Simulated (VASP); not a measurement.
# GaFe3 (Fm-3m) in VASP: a series of runs

GaFe3 is run at these levels: PBEsol; tasks: single point.

Program: VASP 6.6.1. These are calculated values, not measurements. Logs are shortened: lines on timing, memory, paths and dates and some standing lists are left out, and cuts for length are marked.

## 1. The cell of the first run

Symmetry: Fm-3m, No. 225, cubic system. Conventional cell: a = 5.783 Å, b = 5.783 Å, c = 5.783 Å, α = 90.00°, β = 90.00°, γ = 90.00°. Within 3.3 Å of Ga (site symmetry m-3m) lie 14 Fe at 2.50 to 2.89 Å. Fe (site symmetry m-3m) has 8 Fe at 2.50 Å and 6 Ga at 2.89 Å within 3.3 Å. Fe (site symmetry -43m) has 4 Ga at 2.50 Å and 10 Fe at 2.50 to 2.89 Å within 3.3 Å.

## 2. Single point, PBEsol

INCAR reads:

```
SYSTEM = GaFe3
PREC = Accurate ; ENCUT = 520
EDIFF = 1E-6 ; ISMEAR = -1
SIGMA = 0.03 ; LREAL = .False.
LASPH = .True. ; NELM = 100
ALGO = Normal ; ISIF = 2
LWAVE = .False. ; LCHARG = .False.
GGA = PS ; NBANDS = 26
```

KPOINTS reads:

```
regular mesh
0
Gamma
  8 8 8
  0 0 0
```

POSCAR reads:

```
GaFe3
1.0
    0.0000000000      2.8915940000      2.8915940000
    2.8915940000      0.0000000000      2.8915940000
    2.8915940000      2.8915940000      0.0000000000
Ga Fe
1 3
Direct
    0.0000000000      0.0000000000      0.0000000000
    0.5000000000      0.5000000000      0.5000000000
    0.7500000000      0.7500000000      0.7500000000
    0.2500000000      0.2500000000      0.2500000000
```

Potentials or basis: VASP PAW PBE potentials, release 64 (Ga_d, Fe).

The run is started by

```sh
$ cat potpaw_PBE.64/Ga_d/POTCAR potpaw_PBE.64/Fe/POTCAR > POTCAR
$ mpirun -np 1 vasp_std > vasp.out
```

OUTCAR:

```text
SYSTEM = GaFe3
   PREC = Accurate
   ENCUT = 520
   EDIFF = 1E-6
   ISMEAR = -1
   LREAL = .False.
   LASPH = .True.
   NELM = 100
   ISIF = 2
   GGA = PS

 ion  position               nearest neighbor table
   1  0.000  0.000  0.000-   3 2.50   3 2.50   3 2.50   3 2.50   4 2.50   4 2.50   4 2.50   4 2.50
                             2 2.89   2 2.89   2 2.89   2 2.89   2 2.89   2 2.89
   2  0.500  0.500  0.500-   4 2.50   4 2.50   4 2.50   3 2.50   4 2.50   3 2.50   3 2.50   3 2.50
                             1 2.89   1 2.89   1 2.89   1 2.89   1 2.89   1 2.89
   3  0.750  0.750  0.750-   2 2.50   2 2.50   2 2.50   1 2.50   2 2.50   1 2.50   1 2.50   1 2.50
                             4 2.89   4 2.89   4 2.89   4 2.89   4 2.89   4 2.89
   4  0.250  0.250  0.250-   1 2.50   1 2.50   1 2.50   1 2.50   2 2.50   2 2.50   2 2.50   2 2.50
                             3 2.89   3 2.89   3 2.89   3 2.89   3 2.89   3 2.89

  LATTYP: Found a face centered cubic cell.
 ALAT       =     5.7831880000

  Lattice vectors:

 A1 = (   0.0000000000,   2.8915940000,   2.8915940000)
 A2 = (   2.8915940000,   0.0000000000,   2.8915940000)
 A3 = (   2.8915940000,   2.8915940000,   0.0000000000)

Analysis of symmetry for initial positions (statically):
=====================================================================
 Subroutine PRICEL returns:
 Original cell was already a primitive cell.

 Routine SETGRP: Setting up the symmetry group for a
 face centered cubic supercell.

 Subroutine GETGRP returns: Found 48 space group operations
 (whereof 48 operations were pure point group operations)
 out of a pool of 48 trial point group operations.

The static configuration has the point symmetry O_h .

Analysis of symmetry for dynamics (positions and initial velocities):
=====================================================================
 Subroutine PRICEL returns:
 Original cell was already a primitive cell.

 Routine SETGRP: Setting up the symmetry group for a
 face centered cubic supercell.

 Subroutine GETGRP returns: Found 48 space group operations
 (whereof 48 operations were pure point group operations)
 out of a pool of 48 trial point group operations.

The dynamic configuration has the point symmetry O_h .

 Subroutine INISYM returns: Found 48 space group operations
 (whereof 48 operations are pure point group operations),
 and found     1 'primitive' translations

----------------------------------------------------------------------------------------

                                     Primitive cell

  volume of cell :      48.3551

  direct lattice vectors                    reciprocal lattice vectors
     0.000000000  2.891594000  2.891594000    -0.172915008  0.172915008  0.172915008
     2.891594000  0.000000000  2.891594000     0.172915008 -0.172915008  0.172915008
     2.891594000  2.891594000  0.000000000     0.172915008  0.172915008 -0.172915008

  length of vectors
     4.089331452  4.089331452  4.089331452     0.299497579  0.299497579  0.299497579

  position of ions in fractional coordinates (direct lattice)
     0.000000000  0.000000000  0.000000000
     0.500000000  0.500000000  0.500000000
     0.750000000  0.750000000  0.750000000
     0.250000000  0.250000000  0.250000000

  ion indices of the primitive-cell ions
   primitive index   ion index
                 1           1
                 2           2
                 3           3
                 4           4

----------------------------------------------------------------------------------------

 KPOINTS: regular mesh

Automatic generation of k-mesh.
 Grid dimensions read from file:
 generate k-points for:    8    8    8

 Generating k-lattice:

  Cartesian coordinates                     Fractional coordinates (reciprocal lattice)
    -0.021614376  0.021614376  0.021614376     0.125000000  0.000000000  0.000000000
     0.021614376 -0.021614376  0.021614376     0.000000000  0.125000000  0.000000000
     0.021614376  0.021614376 -0.021614376     0.000000000  0.000000000  0.125000000

  Length of vectors
     0.037437197  0.037437197  0.037437197

  Shift w.r.t. Gamma in fractional coordinates (k-lattice)
     0.000000000  0.000000000  0.000000000

 Subroutine IBZKPT returns following result:
 ===========================================

 Found     29 irreducible k-points:

 Following reciprocal coordinates:
            Coordinates               Weight
  0.000000  0.000000  0.000000      1.000000
  0.125000  0.000000  0.000000      8.000000
  0.250000  0.000000  0.000000      8.000000
  0.375000  0.000000  0.000000      8.000000
  0.500000  0.000000  0.000000      4.000000
  0.125000  0.125000  0.000000      6.000000
[... 16 lines left out ...]
  0.500000  0.250000  0.125000     48.000000
 -0.375000  0.250000  0.125000     24.000000
 [... further k-points ...]
   k-points           NKPTS =     29   k-points in BZ     NKDIM =     29   number of bands    NBANDS=     26
   number of dos      NEDOS =    301   number of ions     NIONS =      4
   total plane-waves  NPLWV =  27000
   dimension x,y,z NGX =    30 NGY =   30 NGZ =   30
   dimension x,y,z NGXF=    60 NGYF=   60 NGZF=   60
   ions per type =               1   3
   NGX,Y,Z   is equivalent  to a cutoff of  12.20, 12.20, 12.20 a.u.
   NGXF,Y,Z  is equivalent  to a cutoff of  24.39, 24.39, 24.39 a.u.
 SYSTEM =  GaFe3
   PREC   = accura    normal or accurate (medium, high low for compatibility)
   ISTART =      0    job   : 0-new  1-cont  2-samecut
   ICHARG =      2    charge: 1-file 2-atom 10-const
   ISPIN  =      1    spin polarized calculation?
   LNONCOLLINEAR =      F non collinear calculations
   LSORBIT =      F    spin-orbit coupling
   LASPH  =      T    aspherical Exc in radial PAW
   ENCUT  =  520.0 eV  38.22 Ry    6.18 a.u.   7.60  7.60  7.60*2*pi/ulx,y,z
   NELM   =    100;   NELMIN=  2; NELMDL= -5     # of ELM steps
   EDIFF  = 0.1E-05   stopping-criterion for ELM
   LREAL  =      F    real-space projection
   EDIFFG = 0.1E-04   stopping-criterion for IOM
   NSW    =      0    number of steps for IOM
   IBRION =     -1    ionic relax: 0-MD 1-quasi-New 2-CG
   NFREE  =      0    steps in history (QN), initial steepest desc. (CG)
   ISIF   =      2    stress and relaxation
   ISYM   =      2    0-nonsym 1-usesym 2-fastsym
   POTIM  = 0.5000    time-step for ionic-motion
   TEBEG  =    0.0;   TEEND  =   0.0 temperature during run
   PSTRESS=    0.0 pullay stress
   NELECT =      37.0000    total number of electrons
   NUPDOWN=      -1.0000    fix difference up-down
   EMIN   =  10.00;   EMAX   =-10.00  energy-range for DOS
   EFERMI =   0.00;   METHOD = LEGACY
   ISMEAR =    -1;   SIGMA  =   0.03  broadening in eV -4-tet -1-fermi 0-gaus
   EFERMI_NEDOS =   21; number of points for ismear=-14 and -15
   IALGO  =     38    algorithm
   IMIX   =      4    mixing-type and parameters
     AMIX     =   0.40;   BMIX     =  1.00
     AMIX_MAG =   1.60;   BMIX_MAG =  1.00
  volume/ion in A,a.u.               =      12.09        81.58
  Fermi-wavevector in a.u.,A,eV,Ry     =   1.497366  2.829612 30.505707  2.242106
  Thomas-Fermi vector in A             =   2.609264
   LORBIT       =      0    0 simple, 1 ext, 2 COOP (PROOUT), +10 PAW based schemes
   GGA     = PS    functional components
   LHFCALC =     F    Hartree Fock is set to
   AEXX    =    0.0000 exact exchange contribution
   IVDW    =     0    specifies the selected vdW correction
   LEPSILON=     F    determine dielectric tensor
   LRPA    =     F    only Hartree local field effects (RPA)
 non-spin polarized calculation
  energy-cutoff  :      520.00
  volume of cell :       48.36
 maximum number of plane-waves:      1316
   NGX = 15   NGY = 15   NGZ = 15

 number of electron      37.0000015 magnetization

 Free energy of the ion-electron system (eV)
  ---------------------------------------------------
  ext. energy  EPLUGINS =         0.00000000
  ---------------------------------------------------
  free energy    TOTEN  =       -29.32119383 eV

  energy without entropy =      -29.28692106  energy(sigma->0) =      -29.30405745

 E-fermi :   6.2416     XC(G=0): -13.1179

 val. band max:        6.2388616564   @ k =   0.5000   0.0000   0.0000
 cond. band min:       6.2440891014   @ k =  -0.3750   0.5000   0.1250
 fundamental gap:      0.0052274450
 Fermi energy:         6.2415549339

 k-point     1 :       0.0000    0.0000    0.0000
  band No.  band energies     occupation
      1      -8.0875      2.00000
      2      -8.0875      2.00000
      3      -8.0875      2.00000
      4      -8.0454      2.00000
      5      -8.0454      2.00000
      6      -3.8943      2.00000
[... 18 lines left out ...]
     25      11.8712      0.00000
     26      12.8321      0.00000

 k-point     2 :       0.1250    0.0000    0.0000
  band No.  band energies     occupation
      1      -8.0883      2.00000
      2      -8.0859      2.00000
      3      -8.0859      2.00000
      4      -8.0435      2.00000
      5      -8.0435      2.00000
      6      -3.6795      2.00000
[... 18 lines left out ...]
     25      11.5250      0.00000
     26      13.0411      0.00000

 k-point     3 :       0.2500    0.0000    0.0000
  band No.  band energies     occupation
      1      -8.0906      2.00000
      2      -8.0824      2.00000
      3      -8.0824      2.00000
      4      -8.0383      2.00000
      5      -8.0383      2.00000
      6      -3.0565      2.00000
[... 572 lines left out ...]
 k-point    23 :       0.5000    0.2500    0.1250
  band No.  band energies     occupation
      1      -8.0941      2.00000
      2      -8.0807      2.00000
      3      -8.0728      2.00000
      4      -8.0413      2.00000
      5      -8.0281      2.00000
      6      -1.6915      2.00000
[... 18 lines left out ...]
     25      12.1838      0.00000
     26      13.1966      0.00000

 k-point    24 :      -0.3750    0.2500    0.1250
  band No.  band energies     occupation
      1      -8.0910      2.00000
      2      -8.0840      2.00000
      3      -8.0714      2.00000
      4      -8.0400      2.00000
      5      -8.0270      2.00000
      6      -1.1189      2.00000
[... 18 lines left out ...]
     25      12.1278      0.00000
     26      13.1150      0.00000

 [... further k-points ...]

------------------------ aborting loop because EDIFF is reached ----------------------------------------

  FORCE on cell =-STRESS in cart. coord.  units (eV):
  Direction    XX          YY          ZZ          XY          YZ          ZX
  --------------------------------------------------------------------------------------
  -------------------------------------------------------------------------------------
  Total       -6.6817395     -6.6817395     -6.6817395      0.0000000     -0.0000000      0.0000000
  in kB     -221.3900919   -221.3900919   -221.3900919      0.0000000     -0.0000000      0.0000000
  external PRESSURE =    -221.3900919 kB  Pullay stress =       0.0000000 kB

 VOLUME and BASIS-vectors are now :
 -----------------------------------------------------------------------------
  energy-cutoff  :      520.00
  volume of cell :       48.36
      direct lattice vectors                 reciprocal lattice vectors
     0.000000000  2.891594000  2.891594000    -0.172915008  0.172915008  0.172915008
     2.891594000  0.000000000  2.891594000     0.172915008 -0.172915008  0.172915008
     2.891594000  2.891594000  0.000000000     0.172915008  0.172915008 -0.172915008

 POSITION                                       TOTAL-FORCE (eV/Angst)
 -----------------------------------------------------------------------------------
      0.00000      0.00000      0.00000         0.000000     -0.000000      0.000000
      2.89159      2.89159      2.89159         0.000000     -0.000000      0.000000
      4.33739      4.33739      4.33739         0.000000      0.000000      0.000000
      1.44580      1.44580      1.44580        -0.000000     -0.000000     -0.000000
 -----------------------------------------------------------------------------------
    total drift:                                0.000000     -0.000000     -0.000000

  FREE ENERGIE OF THE ION-ELECTRON SYSTEM (eV)
  ---------------------------------------------------
  free  energy   TOTEN  =       -29.3211938329 eV

  energy  without entropy=      -29.2869210620  energy(sigma->0) =      -29.30405745
```

It took 42 s on 1 thread of Intel Xeon Platinum 8259CL at 2.50GHz (Skylake/Cascade Lake), shared host; peak memory 0.18 GiB.

What came out:

```yaml
Free_energy: -29.3212 eV
Pressure: -22.1 GPa
Band_gap_on_the_k_mesh: zero (an odd number of electrons rules out a gap without spin polarisation)
```

Caveat: the cell stands under tension; the PAW data sets were made with another functional, which shifts forces and pressure a little; the run has no spin polarisation.

(Part 1 of 2 ends here.)
